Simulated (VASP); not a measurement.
# SrIrO3 (Pm-3m) in VASP: relaxation of the atoms with PBEsol+D3(BJ)

Aim: the relaxation of the atoms of SrIrO3 with PBEsol+D3(BJ).

All numbers are computed with VASP 6.6.1; they aren't measurements. Logs are shortened: lines on timing, memory, paths and dates and some standing lists are left out, and cuts for length are marked.

### Step 1. The cell of the first run

It takes space group Pm-3m (No. 221, cubic). Conventional cell: a = 3.998 Å, b = 3.998 Å, c = 3.998 Å, α = 90.00°, β = 90.00°, γ = 90.00°. Within 3.7 Å of Sr (site symmetry m-3m) lie 12 O at 2.83 Å and 8 Ir at 3.46 Å. Within 2.6 Å of Ir (site symmetry m-3m) lie 6 O at 2.00 Å. O (site symmetry 4/mmm) has 2 Ir at 2.00 Å within 2.6 Å.

### Step 2. Relaxation of the atoms, PBEsol+D3(BJ)

Input file INCAR:

```
SYSTEM = SrIrO3
  PREC = Accurate
  ENCUT = 520
  EDIFF = 1E-7
  ISMEAR = -1
  SIGMA = 0.15
  LREAL = .False.
  LASPH = .True.
  NELM = 120
  ALGO = Normal
  ISIF = 2
  LWAVE = .False.
  LCHARG = .False.
  GGA = PS
  IVDW = 12
  IBRION = 2
  NSW = 100
  EDIFFG = -0.01
  GGA_COMPAT = .False.
  NELMIN = 4
```

Input file KPOINTS:

```
regular mesh
0
Gamma
  5 5 5
  0 0 0
```

Input file POSCAR:

```
SrIrO3
1.0
    3.9980480000      0.0000000000      0.0000000000
    0.0000000000      3.9980480000      0.0000000000
    0.0000000000      0.0000000000      3.9980480000
Sr Ir O
1 1 3
Direct
    0.0000000000      0.0000000000      0.0000000000
    0.5000000000      0.5000000000      0.5000000000
    0.5000000000      0.5000000000      0.0000000000
    0.5000000000      0.0000000000      0.5000000000
    0.0000000000      0.5000000000      0.5000000000
```

Potentials or basis: VASP PAW PBE potentials, release 64 (Sr_sv, Ir, O).

Started as:

```bash
cat potpaw_PBE.64/Sr_sv/POTCAR potpaw_PBE.64/Ir/POTCAR potpaw_PBE.64/O/POTCAR > POTCAR
mpirun -np 1 vasp_std > vasp.out
```

OUTCAR:

```text
SYSTEM = SrIrO3
   PREC = Accurate
   ENCUT = 520
   EDIFF = 1E-7
   ISMEAR = -1
   LREAL = .False.
   LASPH = .True.
   NELM = 120
   ISIF = 2
   GGA = PS
   IVDW = 12
   IBRION = 2
   NSW = 100
   EDIFFG = -0.01
   NELMIN = 4
 IVDW          = 12

 ion  position               nearest neighbor table
   1  0.000  0.000  0.000-   3 2.83   4 2.83   5 2.83   4 2.83   5 2.83   3 2.83   5 2.83   5 2.83
                             3 2.83   4 2.83   4 2.83   3 2.83   2 3.46   2 3.46   2 3.46   2 3.46
   2  0.500  0.500  0.500-   3 2.00   4 2.00   5 2.00   3 2.00   4 2.00   5 2.00   1 3.46   1 3.46
                             1 3.46   1 3.46   1 3.46   1 3.46   1 3.46   1 3.46
   3  0.500  0.500  0.000-   2 2.00   2 2.00   1 2.83   1 2.83   1 2.83   1 2.83
   4  0.500  0.000  0.500-   2 2.00   2 2.00   1 2.83   1 2.83   1 2.83   1 2.83
   5  0.000  0.500  0.500-   2 2.00   2 2.00   1 2.83   1 2.83   1 2.83   1 2.83

  LATTYP: Found a simple cubic cell.
 ALAT       =     3.9980480000

  Lattice vectors:

 A1 = (   3.9980480000,   0.0000000000,   0.0000000000)
 A2 = (   0.0000000000,   3.9980480000,   0.0000000000)
 A3 = (   0.0000000000,   0.0000000000,   3.9980480000)

Analysis of symmetry for initial positions (statically):
=====================================================================
 Subroutine PRICEL returns:
 Original cell was already a primitive cell.

 Routine SETGRP: Setting up the symmetry group for a
 simple cubic supercell.

 Subroutine GETGRP returns: Found 48 space group operations
 (whereof 48 operations were pure point group operations)
 out of a pool of 48 trial point group operations.

The static configuration has the point symmetry O_h .

Analysis of symmetry for dynamics (positions and initial velocities):
=====================================================================
 Subroutine PRICEL returns:
 Original cell was already a primitive cell.

 Routine SETGRP: Setting up the symmetry group for a
 simple cubic supercell.

 Subroutine GETGRP returns: Found 48 space group operations
 (whereof 48 operations were pure point group operations)
 out of a pool of 48 trial point group operations.

The dynamic configuration has the point symmetry O_h .

 Subroutine INISYM returns: Found 48 space group operations
 (whereof 48 operations are pure point group operations),
 and found     1 'primitive' translations

----------------------------------------------------------------------------------------
[... 86 lines left out ...]
   EDIFFG = -.1E-01   stopping-criterion for IOM
   NSW    =    100    number of steps for IOM
   IBRION =      2    ionic relax: 0-MD 1-quasi-New 2-CG
   NFREE  =      1    steps in history (QN), initial steepest desc. (CG)
   ISIF   =      2    stress and relaxation
   ISYM   =      2    0-nonsym 1-usesym 2-fastsym
   POTIM  = 0.5000    time-step for ionic-motion
   TEBEG  =    0.0;   TEEND  =   0.0 temperature during run
   PSTRESS=    0.0 pullay stress
   NELECT =      37.0000    total number of electrons
   NUPDOWN=      -1.0000    fix difference up-down
   EMIN   =  10.00;   EMAX   =-10.00  energy-range for DOS
   EFERMI =   0.00;   METHOD = LEGACY
   ISMEAR =    -1;   SIGMA  =   0.15  broadening in eV -4-tet -1-fermi 0-gaus
   EFERMI_NEDOS =   21; number of points for ismear=-14 and -15
   IALGO  =     38    algorithm
   IMIX   =      4    mixing-type and parameters
     AMIX     =   0.40;   BMIX     =  1.00
     AMIX_MAG =   1.60;   BMIX_MAG =  1.00
  volume/ion in A,a.u.               =      12.78        86.25
  Fermi-wavevector in a.u.,A,eV,Ry     =   1.364460  2.578455 25.330653  1.861750
  Thomas-Fermi vector in A             =   2.490774
   LORBIT       =      0    0 simple, 1 ext, 2 COOP (PROOUT), +10 PAW based schemes
   GGA     = PS    functional components
   LHFCALC =     F    Hartree Fock is set to
   AEXX    =    0.0000 exact exchange contribution
   IVDW    =    12    specifies the selected vdW correction
   LEPSILON=     F    determine dielectric tensor
   LRPA    =     F    only Hartree local field effects (RPA)
 conjugate gradient relaxation of ions
 non-spin polarized calculation
  energy-cutoff  :      520.00
  volume of cell :       63.91
 maximum number of plane-waves:      1747
 NGX is ok and might be reduce to    30
   NGX = 15   NGY = 15   NGZ = 15

 number of electron      36.9999983 magnetization

 Free energy of the ion-electron system (eV)
  ---------------------------------------------------
  ext. energy  EPLUGINS =         0.00000000
  ---------------------------------------------------
  free energy    TOTEN  =       -35.08516464 eV

  energy without entropy =      -34.79107541  energy(sigma->0) =      -34.93812002

 E-fermi :   5.1001     XC(G=0): -11.4955

 val. band max:        4.9756482900   @ k =   0.4000   0.4000   0.2000
 cond. band min:       5.1594300706   @ k =   0.4000   0.4000   0.0000
 fundamental gap:      0.1837817806
 Fermi energy:         5.1001040399

 k-point     1 :       0.0000    0.0000    0.0000
  band No.  band energies     occupation
      1     -29.4100      2.00000
      2     -14.5880      2.00000
      3     -13.5803      2.00000
      4     -13.5803      2.00000
      5     -11.4073      2.00000
      6     -11.4073      2.00000
[... 239 lines left out ...]
     21      10.0148      0.00000
     22      10.2193      0.00000

------------------------ aborting loop because EDIFF is reached ----------------------------------------

 Edisp (eV)   -1.16892

 E8    (eV) :    -0.7813

  FORCE on cell =-STRESS in cart. coord.  units (eV):
  Direction    XX          YY          ZZ          XY          YZ          ZX
  --------------------------------------------------------------------------------------
  -------------------------------------------------------------------------------------
  Total      -3.13534    -3.13534    -3.13534    -0.00000     0.00000    -0.00000
  in kB     -78.60528   -78.60528   -78.60528    -0.00000     0.00000    -0.00000
  external pressure =      -78.61 kB  Pullay stress =        0.00 kB

 VOLUME and BASIS-vectors are now :
 -----------------------------------------------------------------------------
  energy-cutoff  :      520.00
  volume of cell :       63.91
      direct lattice vectors                 reciprocal lattice vectors
     3.998048000  0.000000000  0.000000000     0.250122060  0.000000000  0.000000000
     0.000000000  3.998048000  0.000000000     0.000000000  0.250122060  0.000000000
     0.000000000  0.000000000  3.998048000     0.000000000  0.000000000  0.250122060

 POSITION                                       TOTAL-FORCE (eV/Angst)
 -----------------------------------------------------------------------------------
      0.00000      0.00000      0.00000         0.000000      0.000000      0.000000
      1.99902      1.99902      1.99902         0.000000      0.000000      0.000000
      1.99902      1.99902      0.00000         0.000000      0.000000      0.000000
      1.99902      0.00000      1.99902         0.000000      0.000000      0.000000
      0.00000      1.99902      1.99902         0.000000      0.000000      0.000000
 -----------------------------------------------------------------------------------
    total drift:                                0.000000      0.000000     -0.000000

  FREE ENERGIE OF THE ION-ELECTRON SYSTEM (eV)
  ---------------------------------------------------
  free  energy   TOTEN  =       -36.2540848613 eV

  energy  without entropy=      -35.9599956263  energy(sigma->0) =      -36.10704024

 reached required accuracy - stopping structural energy minimisation
```

OSZICAR:

```text
N       E                     dE             d eps       ncg     rms          rms(c)
DAV:   1     0.327090661858E+03    0.32709E+03   -0.19325E+04   440   0.165E+03
DAV:   2    -0.917584648973E+01   -0.33627E+03   -0.32987E+03   514   0.407E+02
DAV:   3    -0.403028997243E+02   -0.31127E+02   -0.30351E+02   614   0.116E+02
DAV:   4    -0.415435120094E+02   -0.12406E+01   -0.12327E+01   698   0.215E+01
DAV:   5    -0.415712380290E+02   -0.27726E-01   -0.27668E-01   606   0.300E+00    0.378E+01
DAV:   6    -0.356244168391E+02    0.59468E+01   -0.41546E+01   624   0.531E+01    0.233E+01
DAV:   7    -0.351895348886E+02    0.43488E+00   -0.49505E+00   628   0.239E+01    0.133E+01
DAV:   8    -0.350982319493E+02    0.91303E-01   -0.64055E-01   696   0.931E+00    0.175E+00
DAV:   9    -0.350881518943E+02    0.10080E-01   -0.38299E-02   618   0.200E+00    0.799E-01
DAV:  10    -0.350853523635E+02    0.27995E-02   -0.22680E-02   644   0.168E+00    0.285E-01
DAV:  11    -0.350851469923E+02    0.20537E-03   -0.14847E-03   606   0.462E-01    0.709E-02
DAV:  12    -0.350851675260E+02   -0.20534E-04   -0.13143E-04   674   0.102E-01    0.174E-02
DAV:  13    -0.350851652824E+02    0.22436E-05   -0.17052E-05   618   0.550E-02    0.650E-03
DAV:  14    -0.350851646730E+02    0.60942E-06   -0.42030E-06   698   0.227E-02    0.120E-03
DAV:  15    -0.350851646411E+02    0.31921E-07   -0.16296E-07   448   0.339E-03
   1 F= -.36254085E+02 E0= -.36107040E+02  d E =-.362541E+02
```

CONTCAR:

```text
SrIrO3
   1.00000000000000
     3.9980479999999998    0.0000000000000000    0.0000000000000000
     0.0000000000000000    3.9980479999999998    0.0000000000000000
     0.0000000000000000    0.0000000000000000    3.9980479999999998
  Sr              Ir              O
     1     1     3
Direct
     0.0000000000000000    0.0000000000000000    0.0000000000000000
     0.5000000000000000    0.5000000000000000    0.5000000000000000
     0.5000000000000000    0.5000000000000000    0.0000000000000000
     0.5000000000000000    0.0000000000000000    0.5000000000000000
     0.0000000000000000    0.5000000000000000    0.5000000000000000

  0.00000000E+00  0.00000000E+00  0.00000000E+00
  0.00000000E+00  0.00000000E+00  0.00000000E+00
  0.00000000E+00  0.00000000E+00  0.00000000E+00
  0.00000000E+00  0.00000000E+00  0.00000000E+00
  0.00000000E+00  0.00000000E+00  0.00000000E+00
```

Run time: 23 s. Hardware: 1 thread of AMD EPYC 7R43 (Zen 3), shared host; peak memory 0.15 GiB.

What came out:

```yaml
Free_energy: -36.2541 eV
Pressure_after_relaxing: -7.9 GPa
Band_gap_on_the_k_mesh: zero (an odd number of electrons rules out a gap without spin polarisation)
Dispersion_energy_per_atom: -0.234 eV
```

Final structure:
```
Sr Ir O
1.0
     3.99805    0.00000    0.00000
     0.00000    3.99805    0.00000
     0.00000    0.00000    3.99805
Sr Ir O
1 1 3
Direct
  0.00000 0.00000 0.00000
  0.50000 0.50000 0.50000
  0.50000 0.50000 0.00000
  0.50000 0.00000 0.50000
  0.00000 0.50000 0.50000
```

Caveat: the relaxation stopped at its first step, so nothing moved; the PAW data sets were made with another functional, which shifts forces and pressure a little; spin-orbit coupling is left out, which moves the levels of the heavy elements; an odd number of electrons without spin polarisation forces a metal; a magnetic or distorted state may lie lower.

The gap in the log of VASP goes by the Fermi energy; the results here count the filled bands.